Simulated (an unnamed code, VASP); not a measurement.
# Cross-check of MoSeS between VASP and the unnamed code

Wanted: the spread between two codes on one cell, functional and k mesh. Of the first pair: The structure shown is the start of the unnamed-code relaxation below; VASP solves that cell, so the two are compared at the walk's first step.

Main program and level: unnamed code; plane waves, with VASP 6.6.1 beside it; PBE.

### 1. The structure

The cell holds 3 atoms: 1 Mo, 1 Se and 1 S. Cell: a = 3.287 Å, b = 3.287 Å, c = 30.293 Å, α = 90.0°, β = 90.0°, γ = 120.0°. As first built, before any earlier steps moved the atoms or strained the cell (in the runner's words): the S of the upper face replaced by Se in a single layer of MoS2. Vacuum lies along c. The height across the vacuum is the one that the program set for its solve, not the one typed.

Structure file:

```cif
data_structure
_symmetry_space_group_name_H-M 'P 1'
_symmetry_Int_Tables_number 1
_cell_length_a 3.2865
_cell_length_b 3.2865
_cell_length_c 30.2928
_cell_angle_alpha 90.000
_cell_angle_beta 90.000
_cell_angle_gamma 120.000
_cell_volume 283.36
loop_
_atom_site_label
_atom_site_type_symbol
_atom_site_fract_x
_atom_site_fract_y
_atom_site_fract_z
_atom_site_occupancy
Mo1 Mo 0.00000 0.00000 0.31576 1
Se2 Se 0.66667 0.33333 0.36934 1
S3 S 0.66667 0.33333 0.26217 1
```

### 2. The unnamed code: relaxation, PBE

The unnamed code runs on its default PAW (the set named soft_2) files.

The two programs are compared at the cell with which this relaxation starts, whose forces are those of its first step.

input.yaml reads:

```yaml
crystal:
  lattice:
    - [3.28653159, 0.0, 0.0]
    - [-1.6432658, 2.84621985, 0.0]
    - [0.0, 0.0, 19.130296]
  atoms:
    - { symbol: Mo, position: [0.0, 0.0, 0.5] }
    - { symbol: Se, position: [0.66666667, 0.33333333, 0.5848495] }
    - { symbol: S, position: [0.66666667, 0.33333333, 0.4151505] }
  periodic: [true, true, false]
kpoints:
  mp_grid: { grid: [9, 9, 1] }
scf:
  occupations: { method: fermi_dirac, width: 0.05 }
hamiltonian:
  xc: pbe
  pseudopotentials: { kind: paw }
output:
  forces: true
  stress: true
relax:
  f_tol: 0.02
  max_steps: 50
  cell: {}
```

On the command line:

```bash
$ dft run input.yaml --threads 4 --pin off --max-ram 8192MiB --backend cpu --events-out ev --progress --plain --runs-dir out
```

Numbers of over 12 decimals in the logs are rounded to 6 here.

What it wrote:

```text
Warning: crystal.periodic: the lattice vector that does not repeat stood 0.000° off the slab's normal, 19.130 Å along it as the deck builds it. The run solves the slab on a vector along the normal, 30.293 Å long, with every atom where it was (on the deck's vector they left 15.88 Å outside them, and the widest stretch free of ions among them is 1.62 Å). A fractional position that the run reports is one of the run's ce [...]
crystal.periodic: the lattice vector that does not repeat stood 0.000° off the slab's normal, 19.130 Å along it as the deck builds it. The run solves the slab on a vector along the normal, 30.293 Å long, with every atom where it was (on the deck's vector they left 15.88 Å outside them, and the widest stretch free of ions among them is 1.62 Å). A fractional position that the run reports is one of the run's cell, which [...]
Engine: dft, x86_64-unknown-linux-gnu
Pseudopotentials: kind: paw
Pseudopotential: Mo, paw, valence charge 14, recommended cutoff 420 eV (normal), Mo.paw
Pseudopotential: Se, paw, valence charge 16, recommended cutoff 420 eV (normal), Se.paw
Pseudopotential: S, paw, valence charge 6, recommended cutoff 420 eV (normal), S.paw
Functional definition: PBE
  parameter kappa = 0.804
  parameter beta = 0.066725
  exchange = pbe_x(kappa = kappa, mu = beta*pi^2/3)
  correlation = pbe_c(beta = beta)
Crystal: 3 atoms, lattice volume = 283.365 Å³
Basis set: ecut = 420 eV, 5669 PW (Γ), exchange–correlation on 48×48×432 points (8 copies of the dense FFT grid, shifted against one another)
Bands: 22, of which v1, the nominal top of the filled ones, is band 18 counted from 1 (17 counted from 0)
Symmetry: 6 space group operations
Space group: P3m1 (ITA 156), of the structure as read, at distance tolerance 6.6e-5 Å
k-points: 12 of 81 (time reversal used)
Non-local potential: Mo, projectors of the file, l = 0: 3, l = 1: 2, l = 2: 2, l = 3: 1
Non-local potential: Se, projectors of the file, l = 0: 2, l = 1: 2, l = 2: 3, l = 3: 1
Non-local potential: S, projectors of the file, l = 0: 2, l = 1: 2, l = 2: 2
PAW form: soft (Blöchl's): semilocal exchange-correlation on the pseudo side does not see the compensation charge
PAW one-centre angular grid: Mo, 590 points (default); XC on 64 Gauss nodes
PAW one-centre angular grid: Se, 590 points (default); XC on 64 Gauss nodes
PAW one-centre angular grid: S, 110 points (default); XC on 64 Gauss nodes
Initial density: superposition of atomic densities (neutral atoms: chi_scale 0, normalization atom), corrected by the library's trained network
Initial wavefunctions: pseudopotential atomic-orbital guess
Functional: x = pbe(κ = 0.804, μ = 0.219515), c = pbe(β = 0.066725)
SCF iter   1: F=—  HF=-11329.382336 eV  |F-HF|=—  |Δ(HF+E_count)|=         —  Δρ=2.84e-3  dr2=1.54e-1  ethr=1.77e-3  ⟨swp⟩=13.3  Hψ=2085  notcnv=0
[...]
SCF iter   1: F=—  HF=-11329.495010 eV  |F-HF|=—  |Δ(HF+E_count)|=         —  Δρ=1.34e-3  dr2=8.81e-3  ethr=2.51e-5  ⟨swp⟩=3.0  Hψ=1821  notcnv=0
preconditioner: auto → Resta (q_TF=auto, 1.941 Å⁻¹)  ε∞=2.5  [insulator: Δε(μ)=1.578 eV  Ē_g=7.792 eV  σ=0.050 eV  W_gap=1.00  n_scr=18 (ndim 8)  ℏωp=9.5 eV  f_vac=0.768  D(μ)=0.00/eV (n_scr^D=0)  ε∞_Penn≈2.5  vacuum switching on, ρ_ref=4.4e-3 e/Å³]
SCF iter   2: F=—  HF=-11329.495418 eV  |F-HF|=—  |Δ(HF+E_count)|=   4.08e-4  Δρ=9.23e-4  dr2=1.98e-2  ethr=2.45e-5  ⟨swp⟩=2.9  Hψ=453  notcnv=0
SCF iter   3: F=—  HF=-11329.493861 eV  |F-HF|=—  |Δ(HF+E_count)|=   1.56e-3  Δρ=5.81e-4  dr2=1.03e-3  ethr=2.45e-5  ⟨swp⟩=2.8  Hψ=454  notcnv=0
SCF iter   4: F=—  HF=-11329.493796 eV  |F-HF|=—  |Δ(HF+E_count)|=   6.53e-5  Δρ=1.57e-4  dr2=3.75e-5  ethr=2.86e-6  ⟨swp⟩=3.1  Hψ=459  notcnv=0
SCF iter   5: F=—  HF=-11329.493805 eV  |F-HF|=—  |Δ(HF+E_count)|=   8.73e-6  Δρ=6.04e-5  dr2=2.12e-5  ethr=1.04e-7  ⟨swp⟩=3.8  Hψ=583  notcnv=0
SCF iter   6: F=—  HF=-11329.493804 eV  |F-HF|=—  |Δ(HF+E_count)|=   1.23e-6  Δρ=2.75e-5  dr2=5.39e-6  ethr=5.89e-8  ⟨swp⟩=2.8  Hψ=381  notcnv=0
SCF iter   7: F=—  HF=-11329.493803 eV  |F-HF|=—  |Δ(HF+E_count)|=   6.29e-7  Δρ=9.56e-6  dr2=4.36e-7  ethr=1.50e-8  ⟨swp⟩=2.5  Hψ=388  notcnv=0
SCF iter   8: F=-11329.493803 eV  HF=-11329.493803 eV  |F-HF|=7.80e-9  |Δ(HF+E_count)|=   4.90e-8  Δρ=2.19e-6  dr2=1.62e-8  ethr=8.33e-10  ⟨swp⟩=6.9  Hψ=1205  notcnv=0
SCF 3 converged in 8 iterations: F = -11329.493803 eV  dr2 = 1.62e-8
relax step   3: F+E_penalty+E_count = -11329.49380303 eV  Δ(F+E_penalty+E_count) = -2.722e-2 eV  max|allowed force component| = 1.174e-1 eV/Å  Δτ_max = 0.0306 Å  P = -0.191 N/m  Ω = 277.278 Å³  energy of the carried Pulay correction = +1.451e-4 eV  fix = [c, alpha, beta]  reactions: c -0.000 N/m  (8 SCF iters, dr2 threshold 3.00e-7 eV, accepted)
[...]
relax step   4: F+E_penalty+E_count = -11329.49440309 eV  Δ(F+E_penalty+E_count) = -6.001e-4 eV  max|allowed force component| = 3.404e-2 eV/Å  Δτ_max = 0.0073 Å  P = +0.049 N/m  Ω = 277.272 Å³  energy of the carried Pulay correction = +1.453e-4 eV  fix = [c, alpha, beta]  reactions: c +0.000 N/m  (6 SCF iters, dr2 threshold 3.00e-7 eV, accepted)
[...]
relax step   5: F+E_penalty+E_count = -11329.49444137 eV  Δ(F+E_penalty+E_count) = -3.827e-5 eV  max|allowed force component| = 8.252e-4 eV/Å  Δτ_max = 0.0015 Å  P = +0.000 N/m  Ω = 277.305 Å³  energy of the carried Pulay correction = +1.445e-4 eV  fix = [c, alpha, beta]  reactions: c +0.000 N/m  (5 SCF iters, dr2 threshold 7.24e-8 eV, accepted)
[...]
relax step   6: F+E_penalty+E_count = -11329.49428920 eV  Δ(F+E_penalty+E_count) = +1.522e-4 eV  max|allowed force component| = 7.649e-4 eV/Å  Δτ_max = 0.0000 Å  P = +0.001 N/m  Ω = 277.305 Å³  fix = [c, alpha, beta]  reactions: c +0.000 N/m  stress off target by 1.16e-3 N/m on what of the cell is left free  SCF on the basis re-selected at this cell (its energy is not comparable with the rows above)  (7 SCF iters)
basis re-selected at this cell: Δ(F+E_penalty+E_count) = +1.522e-4 eV, ΔP = +0.001 N/m vs the last step (what re-selecting the basis moved, of the pressure what is left beyond the Pulay correction that the steps carried, after the strain that the cell walked since its last selection, with what the two solves' SCF thresholds leave and, on support functions, any second-order correction that the steps lacked; it is no m [...]
SCF converged after 7 iterations
Free energy (F): -11329.494289 eV
Harris-Foulkes:  -11329.494289 eV  (|F-HF|=1.02e-10)
Internal energy: -11329.494289 eV  (E = F + TS)
E sigma→0 (E₀):  -11329.494289 eV
Entropy (-TS):   -0.000000 eV (-0.000 meV/atom)
Fermi energy:    -4.852072 eV
--- Per-component energies (eV) ---
  E_band       = -1096.951123
  E_kinetic    = 666.468878
  E_local      = -81447.177849  (includes V_loc(G=0)·N_el)
  E_nonlocal   = -424.520291
  E_hartree    = 40226.572347
  E_xc         = -385.125219
  E_vxc        = -415.064379  (∫ρ·V_xc dr)
  E_paw        = -5712.751616  (= ΣΔE_a)
  E_vpaw       = 70.198334  (= ΣTr[D̂ρ^β])
  E_aug_tail   = -0.000558  (compensation charges beyond the density's cutoff)
  E_ewald      = 35747.040019
  E_smearing   = -0.000000  (= −TS)
  E_closure    = -0.000000  (closes the sum)
  Σ components = -11329.494289   (vs F -11329.494289, Δ=0.00e0)
--- Forces (eV/Å), atoms counted from 1 ---
  atom   1  Mo     0.00000000     0.00000000     0.00076505
  atom   2  Se    -0.00000000     0.00000000    -0.00058409
  atom   3  S     -0.00000000     0.00000000    -0.00018058
  max |Σ_I F_I| component: 3.78e-7 eV/Å
--- 2D stress c σ (N/m, compression-positive) ---
        0.001157      -0.000000      -0.000000
        0.000000       0.001157       0.000000
       -0.000000       0.000000       0.000000
  P = ½ c Tr σ = 0.0012 N/m
--- Relaxed structure (5 steps of the walk, 5 accepted, 1 SCFs on fresh bases) ---
  F+E_penalty+E_count = -11329.49428920 eV   max|allowed force component| = 7.649e-4 eV/Å   (the final SCF, on the basis selected at the relaxed cell)
  cell:  # Å, volume = 277.3052 Å³
    - [3.251203, 2.8557202184225276e-9, 0]
    - [-1.625602, 2.815624, 0]
    - [0, 0, 30.292784]
  atoms:
    - { symbol: Mo, position: [2.5331942538772792e-17, 0, 0.313821] }
    - { symbol: Se, position: [0.666667, 0.333333, 0.370072] }
    - { symbol: S, position: [0.666667, 0.333333, 0.263378] }
```

It took 18 s on 4 threads of Intel Xeon Platinum 8259CL at 2.50GHz (Skylake/Cascade Lake), shared host; peak memory 0.64 GiB.

### 3. VASP: single point, PBE, start cell, pair 1

The same cell, functional, mesh and smearing now go to VASP, with its own data sets.

Lines of VASP's logs that name or quote its potential files are left out.

INCAR reads:

```
SYSTEM = MoSeS
PREC = Accurate
ENCUT = 400
EDIFF = 1E-06
NELM = 120
ISMEAR = -1
SIGMA = 0.05
LREAL = .FALSE.
ALGO = Normal
GGA = PE
NBANDS = 19
LASPH = .TRUE.
LORBIT = 11
LWAVE = .FALSE.
LCHARG = .FALSE.
ISIF = 2
LDIPOL = .TRUE.
IDIPOL = 3
DIPOL = 0.5 0.5 0.316
LVHAR = .TRUE.
GGA_COMPAT = .FALSE.
EFERMI = MIDGAP
NELMDL = -8
KPAR = 2
```

POSCAR reads:

```
MoSeS
1.0
    3.2865320000      0.0000000000      0.0000000000
   -1.6432660000      2.8462200000      0.0000000000
    0.0000000000      0.0000000000     30.2927840000
Mo Se S
1 1 1
Direct
    0.0000000000      0.0000000000      0.3157566502
    0.6666666667      0.3333333333      0.3693402363
    0.6666666667      0.3333333333      0.2621730641
```

KPOINTS reads:

```
Automatic mesh
0
Gamma
9 9 1
0 0 0
```

PAW data sets: Mo_sv, Se and S (PBE family, release 64).

On the command line:

```bash
$ mpirun -np 2 vasp_std
```

What it wrote:

```text
[banner, memory and clock lines left out]
running    2 mpi-ranks, on    1 nodes
 distrk:  each k-point on    1 cores,    2 groups
 distr:  one band on    1 cores,    1 groups

 POSCAR found type information on POSCAR MoSeS
 POSCAR found :  3 types and       3 ions
 LDA part: xc-table for (Slater+PW92), standard interpolation
 POSCAR, INCAR and KPOINTS ok, starting setup
 FFT: planning ... GRIDC
 FFT: planning ... GRID_SOFT
 FFT: planning ... GRID
 WAVECAR not read
 entering main loop
       N       E                     dE             d eps       ncg     rms          rms(c)
DAV:   1     0.128875702691E+03    0.12888E+03   -0.11626E+04   648   0.828E+02
DAV:   2    -0.102818874458E+02   -0.13916E+03   -0.13547E+03   656   0.190E+02
DAV:   3    -0.219859930585E+02   -0.11704E+02   -0.11657E+02   623   0.514E+01
DAV:   4    -0.221157812201E+02   -0.12979E+00   -0.12938E+00   584   0.611E+00
DAV:   5    -0.221183382481E+02   -0.25570E-02   -0.25567E-02   612   0.841E-01
DAV:   6    -0.221184236381E+02   -0.85390E-04   -0.85389E-04   579   0.141E-01
DAV:   7    -0.221184277811E+02   -0.41430E-05   -0.41425E-05   623   0.280E-02
DAV:   8    -0.221184279627E+02   -0.18157E-06   -0.18158E-06   531   0.553E-03    0.188E+01
DAV:   9    -0.212721088146E+02    0.84632E+00   -0.12457E+01   514   0.202E+01    0.710E+00
DAV:  10    -0.210503178451E+02    0.22179E+00   -0.78436E+00   491   0.147E+01    0.530E+00
DAV:  11    -0.207747128192E+02    0.27561E+00   -0.14260E+00   506   0.681E+00    0.113E+00
DAV:  12    -0.207752682113E+02   -0.55539E-03   -0.53783E-02   559   0.140E+00    0.737E-01
DAV:  13    -0.207718507427E+02    0.34175E-02   -0.14229E-02   529   0.725E-01    0.166E-01
DAV:  14    -0.207713268931E+02    0.52385E-03   -0.10028E-03   598   0.190E-01    0.835E-02
[...]
DAV:  20    -0.207716549110E+02   -0.62542E-04   -0.19820E-06   486   0.599E-03    0.233E-03
DAV:  21    -0.207716883909E+02   -0.33480E-04   -0.11933E-06   501   0.403E-03    0.202E-03
DAV:  22    -0.207717183360E+02   -0.29945E-04   -0.92097E-07   462   0.271E-03    0.570E-04
DAV:  23    -0.207717279208E+02   -0.95848E-05   -0.41459E-07   466   0.172E-03    0.461E-04
DAV:  24    -0.207717331191E+02   -0.51982E-05   -0.11740E-07   384   0.101E-03    0.264E-04
DAV:  25    -0.207717365705E+02   -0.34514E-05   -0.90494E-08   397   0.744E-04    0.133E-04
DAV:  26    -0.207717376642E+02   -0.10937E-05   -0.93516E-09   332   0.324E-04    0.808E-05
DAV:  27    -0.207717385162E+02   -0.85206E-06   -0.15561E-08   358   0.309E-04
   1 F= -.20771739E+02 E0= -.20771738E+02  d E =-.330415E-07
```

[end of part 1 of 2]

[Lines on the potential files, build, host, timing and source positions are cut from VASP's logs without a mark.]

[Logs are printed without paths, hosts, clocks, repeated set-up lines and the standing remarks that a program may print on its own settings, such as how far it seeks lower states.]

[Hosts, paths, dates, database ids (printed as entryN), source tags and the programs' standing remarks are cut or masked in the printed files.]

[VASP runs that did not converge can be left out without a line of their own.]
